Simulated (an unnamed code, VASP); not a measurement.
# Cross-check of TaP between VASP and the unnamed code, part 2 of 3

Wanted: the spread between two codes on one cell, functional and k mesh. The cell is taken from a series of runs on this material, whose earlier steps may have relaxed, scaled, displaced or heated it; both programs get it as it stands.

VASP 6.6.1 and the unnamed code.

So far: Starting point; VASP: zone-centre phonons, PBEsol.

### Step 2. VASP: zone-centre phonons, PBEsol (continued)

Level of this step: PBEsol; plane waves and PAW (Ta_pv, P) (VASP).

OUTCAR, selected parts (step 2):

```text
ion  position               nearest neighbor table
   1  0.749  0.249  0.500-   4 2.51   4 2.51   3 2.52   3 2.52   3 2.52   3 2.52   2 3.27   2 3.27
                             2 3.27   2 3.27
   2  0.999  0.999  0.000-   3 2.51   3 2.51   4 2.52   4 2.52   4 2.52   4 2.52   1 3.27   1 3.27
                             1 3.27   1 3.27
   3  0.167  0.667  0.500-   2 2.51   2 2.51   1 2.52   1 2.52   1 2.52   1 2.52
   4  0.417  0.417  0.000-   1 2.51   1 2.51   2 2.52   2 2.52   2 2.52   2 2.52

  LATTYP: Found a body centered tetragonal cell.
 ALAT       =     3.3093615384
 C/A-ratio  =     3.4081114319

 Subroutine GETGRP returns: Found  8 space group operations
 (whereof  4 operations were pure point group operations)

The static configuration has the point symmetry C_2v.
 The point group associated with its full space group is C_4v.

 Found     30 irreducible k-points:

   k-points           NKPTS =     30   k-points in BZ     NKDIM =     30   number of bands    NBANDS=     22

   dimension x,y,z NGX =    48 NGY =   48 NGZ =   48
   dimension x,y,z NGXF=    96 NGYF=   96 NGZF=   96

   ENCUT  =  500.0 eV  36.75 Ry    6.06 a.u.  11.13 11.13 11.13*2*pi/ulx,y,z

   NELECT =      32.0000    total number of electrons

 k-points in reciprocal lattice and weights: Automatic mesh
   0.00000000  0.00000000  0.00000000       0.005
   0.16666667  0.00000000  0.00000000       0.037
   0.33333333  0.00000000  0.00000000       0.037
   0.50000000  0.00000000  0.00000000       0.019
   0.16666667  0.16666667  0.00000000       0.037
   0.33333333  0.16666667  0.00000000       0.074
   0.50000000  0.16666667  0.00000000       0.074
  -0.33333333  0.16666667  0.00000000       0.074
  -0.16666667  0.16666667  0.00000000       0.019
[...]
-0.33333333 -0.33333333  0.33333333       0.009
   0.50000000  0.50000000  0.50000000       0.005

 average (electrostatic) potential at core
       1 -34.5567       2 -34.5567       3 -80.5410       4 -80.5410

  Total        0.1592789      0.1592789      0.3264382      0.0000000      0.0000000      0.0000000
  in kB        4.1319241      4.1319241      8.4682783      0.0000000      0.0000000      0.0000000
  external PRESSURE =       5.5773755 kB  Pullay stress =       0.0000000 kB

  energy-cutoff  :      500.00
  volume of cell :       61.76
      direct lattice vectors                 reciprocal lattice vectors
    -1.654680769  1.654680769  5.639336446     0.000000000  0.302173089  0.088662914
     1.654680769 -1.654680769  5.639336446     0.302173089  0.000000000  0.088662914
     1.654680769  1.654680769 -5.639336446     0.302173089  0.302173089  0.000000000

 POSITION                                       TOTAL-FORCE (eV/Angst)
 -----------------------------------------------------------------------------------
      0.00000      1.65468      2.81258        -0.000000     -0.000000     -0.011773
      0.00000      0.00000     11.27158         0.000000      0.000000     -0.011773
      1.65468      0.00000      1.87937        -0.000000      0.000000      0.011773
      0.00000      0.00000      4.69904         0.000000     -0.000000      0.011773
 -----------------------------------------------------------------------------------
    total drift:                               -0.000000     -0.000000      0.000043

 Eigenvectors and eigenvalues of the dynamical matrix
 ----------------------------------------------------

   1 f  =   12.236274 THz    76.882774 2PiTHz  408.158151 cm-1    50.605138 meV
             X         Y         Z           dx          dy          dz
      0.000000  1.654681  2.812580     0.000000    0.000000   -0.021956
      0.000000  0.000000 11.271585    -0.000000    0.000000    0.021956
      1.654681  0.000000  1.879370    -0.000000    0.000000   -0.706766
      0.000000  0.000000  4.699039     0.000000   -0.000000    0.706766

   2 f  =   11.180565 THz    70.249559 2PiTHz  372.943492 cm-1    46.239079 meV
             X         Y         Z           dx          dy          dz
      0.000000  1.654681  2.812580     0.000000    0.000000    0.270359
      0.000000  0.000000 11.271585    -0.000000    0.000000    0.270359
      1.654681  0.000000  1.879370    -0.000000    0.000000   -0.653381
      0.000000  0.000000  4.699039     0.000000   -0.000000   -0.653381

   3 f  =   10.878900 THz    68.354144 2PiTHz  362.881038 cm-1    44.991494 meV
             X         Y         Z           dx          dy          dz
      0.000000  1.654681  2.812580    -0.007284   -0.091233    0.000000
      0.000000  0.000000 11.271585    -0.002893   -0.229707    0.000000
      1.654681  0.000000  1.879370     0.030193   -0.176556   -0.000000
      0.000000  0.000000  4.699039    -0.005598    0.952226   -0.000000

   4 f  =   10.878900 THz    68.354144 2PiTHz  362.881038 cm-1    44.991494 meV
             X         Y         Z           dx          dy          dz
      0.000000  1.654681  2.812580    -0.229707    0.002893    0.000000
      0.000000  0.000000 11.271585    -0.091233    0.007284    0.000000
      1.654681  0.000000  1.879370     0.952226    0.005598   -0.000000
      0.000000  0.000000  4.699039    -0.176556   -0.030193   -0.000000

   5 f  =   10.021740 THz    62.968448 2PiTHz  334.289253 cm-1    41.446566 meV
             X         Y         Z           dx          dy          dz
      0.000000  1.654681  2.812580     0.005583   -0.383947    0.000000
      0.000000  0.000000 11.271585     0.053289   -0.040223   -0.000000
      1.654681  0.000000  1.879370    -0.016814    0.904097   -0.000000
      0.000000  0.000000  4.699039    -0.125483    0.121144   -0.000000

   6 f  =   10.021740 THz    62.968448 2PiTHz  334.289253 cm-1    41.446566 meV
             X         Y         Z           dx          dy          dz
      0.000000  1.654681  2.812580     0.040223    0.053289    0.000000
      0.000000  0.000000 11.271585     0.383947    0.005583   -0.000000
      1.654681  0.000000  1.879370    -0.121144   -0.125483   -0.000000
      0.000000  0.000000  4.699039    -0.904097   -0.016814   -0.000000

   7 f  =    5.548313 THz    34.861077 2PiTHz  185.071789 cm-1    22.945967 meV
             X         Y         Z           dx          dy          dz
      0.000000  1.654681  2.812580     0.000000    0.000000    0.706766
      0.000000  0.000000 11.271585    -0.000000   -0.000000   -0.706766
      1.654681  0.000000  1.879370    -0.000000    0.000000   -0.021956
      0.000000  0.000000  4.699039    -0.000000    0.000000    0.021956

   8 f  =    4.250985 THz    26.709724 2PiTHz  141.797585 cm-1    17.580652 meV
             X         Y         Z           dx          dy          dz
      0.000000  1.654681  2.812580    -0.159410   -0.627848    0.000000
      0.000000  0.000000 11.271585     0.142516    0.702274   -0.000000
      1.654681  0.000000  1.879370    -0.014532   -0.243966    0.000000
      0.000000  0.000000  4.699039     0.055378    0.064022    0.000000

   9 f  =    4.250985 THz    26.709724 2PiTHz  141.797585 cm-1    17.580652 meV
             X         Y         Z           dx          dy          dz
      0.000000  1.654681  2.812580    -0.702274    0.142516    0.000000
      0.000000  0.000000 11.271585     0.627848   -0.159410   -0.000000
      1.654681  0.000000  1.879370    -0.064022    0.055378   -0.000000
      0.000000  0.000000  4.699039     0.243966   -0.014532    0.000000

  10 f/i=    0.000155 THz     0.000976 2PiTHz    0.005183 cm-1     0.000643 meV
             X         Y         Z           dx          dy          dz
      0.000000  1.654681  2.812580     0.602291   -0.253327    0.000000
      0.000000  0.000000 11.271585     0.602274   -0.253334    0.000000
      1.654681  0.000000  1.879370     0.249196   -0.104808    0.000000
      0.000000  0.000000  4.699039     0.249176   -0.104816    0.000000

  11 f/i=    0.000155 THz     0.000976 2PiTHz    0.005183 cm-1     0.000643 meV
             X         Y         Z           dx          dy          dz
      0.000000  1.654681  2.812580     0.253334    0.602274    0.000000
      0.000000  0.000000 11.271585     0.253327    0.602291    0.000000
      1.654681  0.000000  1.879370     0.104816    0.249176    0.000000
      0.000000  0.000000  4.699039     0.104808    0.249196    0.000000

  12 f/i=    0.000475 THz     0.002985 2PiTHz    0.015846 cm-1     0.001965 meV
             X         Y         Z           dx          dy          dz
      0.000000  1.654681  2.812580     0.000000    0.000000   -0.653381
      0.000000  0.000000 11.271585     0.000000    0.000000   -0.653381
      1.654681  0.000000  1.879370     0.000000    0.000000   -0.270359
      0.000000  0.000000  4.699039     0.000000    0.000000   -0.270359

 ELASTIC MODULI CONTR FROM IONIC RELAXATION (kBar)
 Direction    XX          YY          ZZ          XY          YZ          ZX
 --------------------------------------------------------------------------------
 XX         -88.6115     21.8516     81.9516      0.0000      0.0000      0.0000
 YY          21.8516    -88.6115     81.9516      0.0000      0.0000     -0.0000
 ZZ          81.9516     81.9516   -201.2008      0.0000     -0.0000     -0.0000
 XY           0.0000      0.0000      0.0000      0.0000      0.0000      0.0000
 YZ           0.0000      0.0000     -0.0000      0.0000   -604.1143     -0.0000
 ZX           0.0000     -0.0000     -0.0000      0.0000     -0.0000   -663.9287
 --------------------------------------------------------------------------------
```

The gap is under twice the smearing width, so the edge states are partly filled and the run can't tell a small gap from a semimetal. Methfessel-Paxton smearing is not meant for a cell with a gap.

(Part 2 of 3 ends here.)

[Lines on the potential files, build, host, timing and source positions are cut from VASP's logs without a mark.]

[Logs are printed without paths, hosts, clocks, repeated set-up lines and the standing remarks that a program may print on its own settings, such as how far it seeks lower states.]

[Hosts, paths, dates, database ids (printed as entryN), source tags and the programs' standing remarks are cut or masked in the printed files.]

[VASP runs that did not converge can be left out without a line of their own.]
